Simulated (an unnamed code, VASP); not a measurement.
# TaN: VASP beside the unnamed code

Aim: how closely do two programs agree when they are given the same cell, functional and k mesh? The cell is taken from a series of runs on this material, whose earlier steps may have relaxed, scaled, displaced or heated it; both programs get it as it stands.

Method: plane waves, with VASP 6.6.1 beside it; LDA, in the unnamed code.

### Step 1. Starting point

It takes space group R-3m (No. 166, trigonal). Conventional cell: a = 3.136 Å, b = 3.136 Å, c = 7.323 Å, α = 90.00°, β = 90.00°, γ = 120.00°. Nearest to N lie 6 Ta at 2.18 Å. Nearest to Ta lie 6 N at 2.18 Å. Farther neighbours and most contacts between anions are not listed.

Structure file:

```cif
data_structure
_symmetry_space_group_name_H-M 'P 1'
_symmetry_Int_Tables_number 1
_cell_length_a 3.0390
_cell_length_b 3.0390
_cell_length_c 3.0390
_cell_angle_alpha 62.116
_cell_angle_beta 62.116
_cell_angle_gamma 62.116
_cell_volume 20.79
loop_
_atom_site_label
_atom_site_type_symbol
_atom_site_fract_x
_atom_site_fract_y
_atom_site_fract_z
_atom_site_occupancy
N1 N 0.00000 0.00000 0.00000 1
Ta2 Ta 0.50000 0.50000 0.50000 1
```

### Step 2. VASP: zone-centre phonons, LDA

Second derivatives magnify differences that forces hide, and they need a tight electronic threshold.

Lines of VASP's logs that name or quote its potential files are left out.

Contents of INCAR:

```
SYSTEM = TaN
PREC = Accurate
ENCUT = 600
EDIFF = 1E-08
NELM = 120
ISMEAR = 1
SIGMA = 0.2
LREAL = .FALSE.
ALGO = Normal
GGA = PW92
NBANDS = 14
LASPH = .TRUE.
LORBIT = 11
LWAVE = .FALSE.
LCHARG = .FALSE.
ISIF = 2
IBRION = 8
GGA_COMPAT = .FALSE.
KPAR = 2
```

Contents of POSCAR:

```
TaN
1.0
   -0.0689072816      2.1483770075      2.1483770075
    2.1483770075     -0.0689072816      2.1483770075
    2.1483770075      2.1483770075     -0.0689072816
N Ta
1 1
Direct
    0.0000000000      0.0000000000      0.0000000000
    0.5000000000      0.5000000000      0.5000000000
```

Contents of KPOINTS:

```
Automatic mesh
0
Gamma
16 16 16
0 0 0
```

The projector-augmented-wave data sets are N and Ta_pv (LDA family, release 64).

Launch:

```sh
> mpirun -np 2 vasp_std
```

Numbers of over 12 decimals in the logs are rounded to 6 here.

The log of the run:

```text
[banner, memory and clock lines left out]
running    2 mpi-ranks, on    1 nodes
 distrk:  each k-point on    1 cores,    2 groups
 distr:  one band on    1 cores,    1 groups

 POSCAR found type information on POSCAR N Ta
 POSCAR found :  2 types and       2 ions
|                                                                             |
|               ----> ADVICE to this user running VASP <----                  |
|                                                                             |
|     You enforced a specific xc type in the INCAR file but a different       |
|     [... a line on the potential file left out ...]
|     I HOPE YOU KNOW WHAT YOU ARE DOING!                                     |
|                                                                             |

 LDA part: xc-table for (Slater(with rela. corr.)+PW92), standard interpolation
 POSCAR, INCAR and KPOINTS ok, starting setup
 FFT: planning ... GRIDC
 FFT: planning ... GRID_SOFT
 FFT: planning ... GRID
 WAVECAR not read
 entering main loop
       N       E                     dE             d eps       ncg     rms          rms(c)
DAV:   1     0.950134684062E+02    0.95013E+02   -0.97817E+03 11676   0.135E+03
DAV:   2    -0.240118589280E+02   -0.11903E+03   -0.11170E+03 14300   0.330E+02
DAV:   3    -0.271605051643E+02   -0.31486E+01   -0.31097E+01 13372   0.479E+01
DAV:   4    -0.271761926801E+02   -0.15688E-01   -0.15682E-01 13846   0.358E+00
DAV:   5    -0.271763046557E+02   -0.11198E-03   -0.11197E-03 13412   0.276E-01    0.250E+01
DAV:   6    -0.242956229895E+02    0.28807E+01   -0.66437E+00 12450   0.282E+01    0.105E+01
DAV:   7    -0.241831702086E+02    0.11245E+00   -0.37744E-01 15162   0.565E+00    0.710E+00
DAV:   8    -0.241438480831E+02    0.39322E-01   -0.12720E-01 14166   0.324E+00    0.119E+00
DAV:   9    -0.241407276054E+02    0.31205E-02   -0.86130E-03 13548   0.826E-01    0.255E-01
DAV:  10    -0.241405517457E+02    0.17586E-03   -0.42193E-04 15624   0.251E-01    0.713E-02
DAV:  11    -0.241405394050E+02    0.12341E-04   -0.29225E-05 12702   0.605E-02    0.137E-02
DAV:  12    -0.241405393662E+02    0.38794E-07   -0.15945E-06 15150   0.125E-02    0.268E-03
DAV:  13    -0.241405393505E+02    0.15754E-07   -0.52506E-08 13320   0.222E-03    0.608E-04
DAV:  14    -0.241405393518E+02   -0.13513E-08   -0.29556E-09  9144   0.594E-04
   1 F= -.24140539E+02 E0= -.24140274E+02  d E =-.794832E-03
 Linear response reoptimize wavefunctions to high precision
DAV:   1    -0.241405393514E+02    0.35743E-09   -0.61365E-10  8958   0.261E-04
DAV:   2    -0.241405393515E+02   -0.13642E-10   -0.91658E-11  7446   0.819E-05
 Linear response DOF=           2
 Linear response progress:
  Degree of freedom:   1/  2
       N       E                     dE             d eps       ncg     rms          rms(c)
RMM:   1    -0.232940730819E+00   -0.23294E+00    0.15098E-01 66400   0.297E+00
RMM:   2    -0.228949547290E+00    0.39912E-02   -0.43056E-03 52631   0.500E-01    0.157E-01
RMM:   3    -0.229803971568E+00   -0.85442E-03   -0.90678E-04 47577   0.183E-01    0.796E-02
RMM:   4    -0.231151099525E+00   -0.13471E-02   -0.46248E-04 48379   0.128E-01    0.219E-02
RMM:   5    -0.231251963378E+00   -0.10086E-03   -0.19803E-05 55566   0.321E-02    0.288E-03
RMM:   6    -0.231251782114E+00    0.18126E-06   -0.16520E-06 55327   0.713E-03    0.774E-04
RMM:   7    -0.231244816790E+00    0.69653E-05   -0.16018E-07 55950   0.192E-03    0.358E-04
RMM:   8    -0.231246233323E+00   -0.14165E-05   -0.31744E-08 60578   0.639E-04    0.133E-04
RMM:   9    -0.231246062646E+00    0.17068E-06    0.20331E-09 60114   0.208E-04    0.240E-05
RMM:  10    -0.231245864692E+00    0.19795E-06   -0.55850E-10 61951   0.705E-05    0.135E-05
RMM:  11    -0.231245876027E+00   -0.11335E-07    0.19211E-10 61064   0.237E-05    0.453E-06
RMM:  12    -0.231245905878E+00   -0.29851E-07    0.31625E-09 56620   0.115E-05    0.208E-06
RMM:  13    -0.231245905036E+00    0.84127E-09    0.49156E-09 43089   0.605E-06    0.524E-07
 first order change of Fermi-energy  -0.16322E-03
 force on displaced ion       1 direction 1 :  -8.214   0.262   0.262
 Linear response progress:
  Degree of freedom:   2/  2
       N       E                     dE             d eps       ncg     rms          rms(c)
RMM:   1    -0.134759225605E+00   -0.13476E+00    0.11401E+01 31959   0.240E+01
RMM:   2    -0.163616999711E+00   -0.28858E-01   -0.28044E-02 48754   0.147E+00    0.109E-01
RMM:   3    -0.162978405899E+00    0.63859E-03   -0.20847E-03 57142   0.278E-01    0.506E-02
RMM:   4    -0.162546193843E+00    0.43221E-03   -0.17581E-04 62049   0.858E-02    0.187E-02
RMM:   5    -0.162373278253E+00    0.17292E-03   -0.20737E-05 62240   0.239E-02    0.474E-03
RMM:   6    -0.162362280417E+00    0.10998E-04   -0.33389E-06 59725   0.857E-03    0.840E-04
RMM:   7    -0.162360671045E+00    0.16094E-05   -0.53160E-07 63270   0.248E-03    0.316E-04
RMM:   8    -0.162362267277E+00   -0.15962E-05   -0.28627E-07 66089   0.878E-04    0.101E-04
RMM:   9    -0.162363274707E+00   -0.10074E-05   -0.33756E-07 64769   0.357E-04    0.421E-05
RMM:  10    -0.162363727945E+00   -0.45324E-06   -0.21960E-07 58148   0.222E-04    0.770E-06
RMM:  11    -0.162363726194E+00    0.17514E-08   -0.11884E-07 68709   0.977E-05    0.512E-06
RMM:  12    -0.162363740959E+00   -0.14766E-07   -0.65424E-08 62968   0.501E-05    0.102E-06
RMM:  13    -0.162363748079E+00   -0.71194E-08   -0.38667E-08 58483   0.287E-05    0.839E-07
 first order change of Fermi-energy   0.46878E-03
 force on displaced ion       2 direction 1 :  -8.213   0.260   0.260
 Linear response finished
```

OUTCAR, selected parts (step 2):

```text
ion  position               nearest neighbor table
   1  0.000  0.000  0.000-   2 2.18   2 2.18   2 2.18   2 2.18   2 2.18   2 2.18
   2  0.500  0.500  0.500-   1 2.18   1 2.18   1 2.18   1 2.18   1 2.18   1 2.18

  LATTYP: Found a trigonal (rhomboedric) cell.
 ALAT       =     3.0390452030
 COS(alpha) =     0.4676853242

 Subroutine GETGRP returns: Found 12 space group operations
 (whereof 12 operations were pure point group operations)

The static configuration has the point symmetry D_3d.

 Found    417 irreducible k-points:

   k-points           NKPTS =    417   k-points in BZ     NKDIM =    417   number of bands    NBANDS=     14

   dimension x,y,z NGX =    24 NGY =   24 NGZ =   24
   dimension x,y,z NGXF=    48 NGYF=   48 NGZF=   48

   ENCUT  =  600.0 eV  44.10 Ry    6.64 a.u.   6.07  6.07  6.07*2*pi/ulx,y,z

   NELECT =      16.0000    total number of electrons

 k-points in reciprocal lattice and weights: Automatic mesh
   0.00000000  0.00000000  0.00000000       0.000
   0.06250000 -0.00000000 -0.00000000       0.001
   0.12500000 -0.00000000 -0.00000000       0.001
   0.18750000  0.00000000 -0.00000000       0.001
   0.25000000 -0.00000000 -0.00000000       0.001
   0.31250000 -0.00000000 -0.00000000       0.001
   0.37500000  0.00000000 -0.00000000       0.001
   0.43750000  0.00000000  0.00000000       0.001
   0.50000000 -0.00000000 -0.00000000       0.001
[...]
-0.43750000  0.50000000  0.43750000       0.001
   0.50000000  0.50000000  0.50000000       0.000

 average (electrostatic) potential at core
       1 -60.7459       2 -34.9635

  Total       -0.3275088     -0.3275088     -0.3275088      0.2762438      0.2762438      0.2762438
  in kB      -25.2447791    -25.2447791    -25.2447791     21.2932120     21.2932120     21.2932120
  external PRESSURE =     -25.2447791 kB  Pullay stress =       0.0000000 kB

  energy-cutoff  :      600.00
  volume of cell :       20.79
      direct lattice vectors                 reciprocal lattice vectors
    -0.068907282  2.148377008  2.148377008    -0.221825765  0.229176394  0.229176394
     2.148377008 -0.068907282  2.148377008     0.229176394 -0.221825765  0.229176394
     2.148377008  2.148377008 -0.068907282     0.229176394  0.229176394 -0.221825765

 POSITION                                       TOTAL-FORCE (eV/Angst)
 -----------------------------------------------------------------------------------
      0.00000      0.00000      0.00000        -0.000000      0.000000      0.000000
      2.11392      2.11392      2.11392         0.000000     -0.000000     -0.000000
 -----------------------------------------------------------------------------------
    total drift:                                0.000000     -0.000000     -0.000000

 Eigenvectors and eigenvalues of the dynamical matrix
 ----------------------------------------------------

   1 f  =   12.624801 THz    79.323964 2PiTHz  421.118033 cm-1    52.211958 meV
             X         Y         Z           dx          dy          dz
      0.000000  0.000000  0.000000    -0.393320   -0.393320    0.786639
      2.113923  2.113923  2.113923     0.109391    0.109391   -0.218782

   2 f  =   12.624801 THz    79.323964 2PiTHz  421.118033 cm-1    52.211958 meV
             X         Y         Z           dx          dy          dz
      0.000000  0.000000  0.000000     0.681250   -0.681250    0.000000
      2.113923  2.113923  2.113923    -0.189471    0.189471   -0.000000

   3 f  =   12.026196 THz    75.562816 2PiTHz  401.150710 cm-1    49.736327 meV
             X         Y         Z           dx          dy          dz
      0.000000  0.000000  0.000000    -0.556225   -0.556225   -0.556225
      2.113923  2.113923  2.113923     0.154750    0.154750    0.154750

   4 f/i=    0.000504 THz     0.003168 2PiTHz    0.016816 cm-1     0.002085 meV
             X         Y         Z           dx          dy          dz
      0.000000  0.000000  0.000000     0.131502    0.085674   -0.217176
      2.113923  2.113923  2.113923     0.472822    0.308043   -0.780865

   5 f/i=    0.000504 THz     0.003168 2PiTHz    0.016816 cm-1     0.002085 meV
             X         Y         Z           dx          dy          dz
      0.000000  0.000000  0.000000    -0.174850    0.201309   -0.026459
      2.113923  2.113923  2.113923    -0.628681    0.723817   -0.095135

   6 f/i=    0.000557 THz     0.003501 2PiTHz    0.018584 cm-1     0.002304 meV
             X         Y         Z           dx          dy          dz
      0.000000  0.000000  0.000000    -0.154750   -0.154750   -0.154750
      2.113923  2.113923  2.113923    -0.556225   -0.556225   -0.556225

 ELASTIC MODULI CONTR FROM IONIC RELAXATION (kBar)
 Direction    XX          YY          ZZ          XY          YZ          ZX
 --------------------------------------------------------------------------------
 XX           0.0000      0.0000      0.0000      0.0000      0.0000      0.0000
 YY           0.0000      0.0000      0.0000      0.0000      0.0000      0.0000
 ZZ           0.0000      0.0000      0.0000      0.0000      0.0000      0.0000
 XY           0.0000      0.0000      0.0000      0.0000      0.0000      0.0000
 YZ           0.0000      0.0000      0.0000      0.0000      0.0000      0.0000
 ZX           0.0000      0.0000      0.0000      0.0000      0.0000      0.0000
 --------------------------------------------------------------------------------
```

### Step 3. The unnamed code: zone-centre phonons, LDA

The unnamed code runs on its PAW soft_1 files.

The same cell, functional (in two slightly different forms), mesh and smearing now go to the unnamed code, which takes its cutoff from its data sets.

Contents of input.yaml:

```yaml
crystal:
  lattice:
    - [-0.0689072816, 2.1483770075, 2.1483770075]
    - [2.1483770075, -0.0689072816, 2.1483770075]
    - [2.1483770075, 2.1483770075, -0.0689072816]
  atoms:
    - { symbol: "N", position: [0.0, 0.0, 0.0] }
    - { symbol: Ta, position: [0.5, 0.5, 0.5] }
kpoints:
  mp_grid: { grid: [16, 16, 16] }
hamiltonian:
  xc: lda
  pseudopotentials: { kind: paw, paw: { folder: soft_1 }, xc_functional: pbe }
scf:
  occupations: { method: methfessel_paxton, width: 0.2 }
output:
  eigenvalues: true
phonons:
  method: dfpt
```

Launch:

```sh
> dft run input.yaml --threads 4 --pin off --max-ram 10240MiB --backend cpu --events-out ev --progress --plain --runs-dir out
```

The log of the run:

```text
Engine: dft, aarch64-unknown-linux-gnu
Pseudopotentials: kind: paw
Pseudopotential: N, paw, valence charge 5, recommended cutoff 420 eV (normal), soft_1/N.paw
Pseudopotential: Ta, paw, valence charge 13, recommended cutoff 420 eV (normal), soft_1/Ta.paw
Functional definition: SPW92
  exchange = slater_x
  correlation = pw_c
Crystal: 2 atoms, lattice volume = 20.786 Å³
Basis set: ecut = 420 eV, 393 PW (Γ), exchange–correlation on 48×48×48 points (8 copies of the dense FFT grid, shifted against one another)
Bands: 13, of which v1, the nominal top of the filled ones, is band 9 counted from 1 (8 counted from 0)
Symmetry: 12 space group operations
k-points: 1098 of 4096 (irreducible under 2 space group operations, time reversal used)
Non-local potential: N, projectors of the file, l = 0: 2, l = 1: 2, l = 2: 1
Non-local potential: Ta, projectors of the file, l = 0: 3, l = 1: 2, l = 2: 2, l = 3: 1
PAW form: soft (Blöchl's): semilocal exchange-correlation on the pseudo side does not see the compensation charge
PAW frozen core: N, regenerated for the run's functional, and the local potential with it (the file was generated under x = pbe(κ = 0.804, μ = 0.219515), c = pbe(β = 0.066725))
PAW frozen core: Ta, regenerated for the run's functional, and the local potential with it (the file was generated under x = pbe(κ = 0.804, μ = 0.219515), c = pbe(β = 0.066725))
PAW one-centre angular grid: N, 110 points (default); XC on 64 Gauss nodes
PAW one-centre angular grid: Ta, 590 points (default); XC on 64 Gauss nodes
Initial density: superposition of atomic densities (chi_scale 0.1, normalization cell, long waves kept (reshape's long-wave potential 0.00 eV rms))
Initial wavefunctions: pseudopotential atomic-orbital guess
Functional: x = slater, c = lda
SCF iter   1: F=—  HF=-10059.571779 eV  |F-HF|=—  |Δ(HF+E_count)|=         —  Δρ=4.99e-2  dr2=5.28e-1  ethr=3.10e-3  ⟨swp⟩=5.0  Hψ=152136  notcnv=0  defer=3
automatic band count: the SCF goes on with 17 bands, as 13 were too few: the levels above may hold too much charge
preconditioner: auto → none  [metal: Δε(μ)=0.012 eV  Ē_g=16.041 eV  σ=0.200 eV  W_gap=0.05  n_scr=8 (ndim 8)  ℏωp=25.8 eV  f_vac=0.000  D(μ)=0.74/eV (n_scr^D=6)  sad-step TF]
SCF iter   2: F=—  HF=-10059.525170 eV  |F-HF|=—  |Δ(HF+E_count)|=   4.66e-2  S|Δr|=    0.00e0  Δρ=3.51e-2  dr2=2.93e-1  ethr=2.93e-3  ⟨swp⟩=1.0  Hψ=27450  notcnv=0  defer=3
SCF iter   3: F=—  HF=-10059.453443 eV  |F-HF|=—  |Δ(HF+E_count)|=   7.17e-2  S|Δr|=    0.00e0  Δρ=2.92e-3  dr2=4.42e-4  ethr=1.63e-3  ⟨swp⟩=2.4  Hψ=24554  notcnv=0  defer=3
SCF iter   4: F=—  HF=-10059.453514 eV  |F-HF|=—  |Δ(HF+E_count)|=   7.09e-5  S|Δr|=    0.00e0  Δρ=6.52e-4  dr2=1.09e-4  ethr=2.46e-6  ⟨swp⟩=2.7  Hψ=34842  notcnv=0  defer=1644
SCF iter   5: F=—  HF=-10059.453488 eV  |F-HF|=—  |Δ(HF+E_count)|=   2.61e-5  S|Δr|=    0.00e0  Δρ=7.07e-5  dr2=9.63e-7  ethr=6.07e-7  ⟨swp⟩=2.4  Hψ=22357  notcnv=0  defer=1644
SCF iter   6: F=—  HF=-10059.453487 eV  |F-HF|=—  |Δ(HF+E_count)|=   5.18e-7  S|Δr|=    0.00e0  Δρ=8.19e-6  dr2=5.23e-9  ethr=5.35e-9  ⟨swp⟩=2.3  Hψ=23257  notcnv=0  defer=1789
SCF iter   7: F=—  HF=-10059.453487 eV  |F-HF|=—  |Δ(HF+E_count)|=  9.02e-10  S|Δr|=    0.00e0  Δρ=1.34e-6  dr2=1.02e-10  ethr=2.90e-11  ⟨swp⟩=2.4  Hψ=25868  notcnv=0  defer=1789
SCF iter   8: F=-10059.453487 eV  HF=-10059.453487 eV  |F-HF|=5.46e-12  |Δ(HF+E_count)|=  5.28e-11  S|Δr|=    0.00e0  Δρ=9.96e-8  dr2=1.35e-12  ethr=1.00e-12  ⟨swp⟩=9.3  Hψ=83913  notcnv=0
SCF 1 converged in 8 iterations: F = -10059.453487 eV  dr2 = 1.35e-12
  greatest PAW one-centre occupation: 0.999 electrons in one spin orbital (limit 2), on the Ta atom at site 1 (counted from 0), in its partial waves of l = 0
DFPT response loops at Γ: preconditioner auto → Kerker (q_TF=auto, 2.664 Å⁻¹) (partly filled bands, converged f_vac=0.000); β = 1.00, the filter's whole step (`scf.mixing.beta` (0.50) is not read by the response loops under this deck's `scf.mixing.preconditioner`; to damp them name `kerker` or `kerker_dos`, under which they read `scf.mixing.beta`, and type it under 1.00, their step now; both keys bind the ground state too); Broyden in place of MSR1
SCF converged after 8 iterations
Stability not checked: this state was not tested for a lower state beside it, because cold or Methfessel-Paxton smearing, or corrected tetrahedra, fill the levels in a way that the test cannot read (fill_not_monotonic; see scf.lower_state_search)
Free energy (F): -10059.453487 eV
Harris-Foulkes:  -10059.453487 eV  (|F-HF|=5.46e-12)
Internal energy: -10059.452808 eV  (E = F + TS)
E sigma→0 (E₀):  -10059.453317 eV
Entropy (-TS):   -0.000679 eV (-0.340 meV/atom)
Fermi energy:    21.706520 eV
--- Per-component energies (eV) ---
  E_band       = -43.198106
  E_kinetic    = 526.556561
  E_local      = -559.624823  (includes V_loc(G=0)·N_el)
  E_nonlocal   = 30.405395
  E_hartree    = 199.865749
  E_xc         = -379.187072
  E_vxc        = -311.409450  (∫ρ·V_xc dr)
  E_paw        = -8176.777766  (= ΣΔE_a)
  E_vpaw       = -128.858162  (= ΣTr[D̂ρ^β])
  E_aug_tail   = 0.000903  (compensation charges beyond the density's cutoff)
  E_ewald      = -1701.030795
  E_core_change = 0.339041  (= ΣΔE_core)
  E_smearing   = -0.000679  (= −TS)
  E_closure    = 0.000000  (closes the sum)
  Σ components = -10059.453487   (vs F -10059.453487, Δ=0.00e0)
--- Band table (eV; the first three rows and the last of 1098) ---
  k-point 0: bands = [... 5 lower, 17.8083, 17.8083, 18.0708, 19.2731, 19.2731, 20.0376, 21.7927, 21.7927, ... 4 higher]
  k-point 1: bands = [... 5 lower, 17.2846, 17.4339, 17.7175, 19.4624, 19.5624, 20.1951, 22.1852, 22.1894, ... 4 higher]
  k-point 2: bands = [... 5 lower, 16.2406, 16.6893, 17.0213, 19.8518, 20.0048, 20.5391, 23.1445, 23.1510, ... 4 higher]
  k-point 1097: bands = [... 5 lower, 11.2514, 13.7192, 13.7192, 23.9930, 23.9930, 23.9997, 25.5503, 29.7330, ... 4 higher]
--- Phonons (Γ-DFPT): 2 representative perturbations + reference, on 1098 of 4096 k-points (Σ response iterations 6) ---
  k mesh reduced under 2 symmetry operations, with k and −k counted as one. Each operation leaves every solved perturbation unchanged. A smaller set is not used because it would not reduce the number of displacements times k-points to solve
  ASR residual: 7.197e-5 → 0.000e0 eV/Å²; symmetrization residual: 4.259e-7 eV/Å²
  ASR residual per site (eV/Å²): 1.74e-5 7.20e-5
  Γ frequencies (cm⁻¹): 0.00 0.00 0.00 400.02 419.11 419.11
  non-analytic LO–TO correction: not included (Born effective charges unavailable; polar crystals: no LO–TO splitting at Γ)
```

It took 24 s on 4 threads of Arm Neoverse V1, shared host; peak memory 1.2 GiB.

The column dr2 measures how far the density is from self-consistency, as an energy; F and HF (Harris–Foulkes) agree once it is small.

### Step 4. Side by side

Known differences besides the potentials themselves: the data sets hold 18 valence electrons in the unnamed code (on its PAW soft_1 files) and 16 in VASP; the cutoff is 420 eV in the unnamed code and 600 eV in VASP; VASP's log shows a relativistic correction to its local exchange, the unnamed code's none. Total energies have different zeros and are not compared.

The two programs side by side:

```csv
quantity,unnamed code,VASP,difference
optical mode 1 (cm⁻¹),400.0,401.2,-0.28 %
optical mode 2 to 3 (cm⁻¹),419.1,421.1,-0.48 %
```

Modes are paired by rising frequency, not by their patterns, so a pair may set unlike modes beside each other; they are those without the splitting of longitudinal modes.

### Step 5. What came out

```json
{
  "r.m.s. difference of the optical zone-centre modes, each program's sorted by frequency (zone-centre phonons, LDA)": "1.8 cm⁻¹"
}
```

What this shows: The r.m.s. difference of the optical zone-centre modes, each program's sorted by frequency is 1.8 cm⁻¹ (zone-centre phonons, LDA). The data sets hold unlike numbers of valence electrons (18 in the unnamed code and 16 in VASP), so part of the differences may come from the potentials. How closely two codes agree says nothing of how well the functional describes the real material.

[Lines on the potential files, build, host, timing and source positions are cut from VASP's logs without a mark.]

[Logs are printed without paths, hosts, clocks, repeated set-up lines and the standing remarks that a program may print on its own settings, such as how far it seeks lower states.]

[Hosts, paths, dates, database ids (printed as entryN), source tags and the programs' standing remarks are cut or masked in the printed files.]

[VASP runs that did not converge can be left out without a line of their own.]
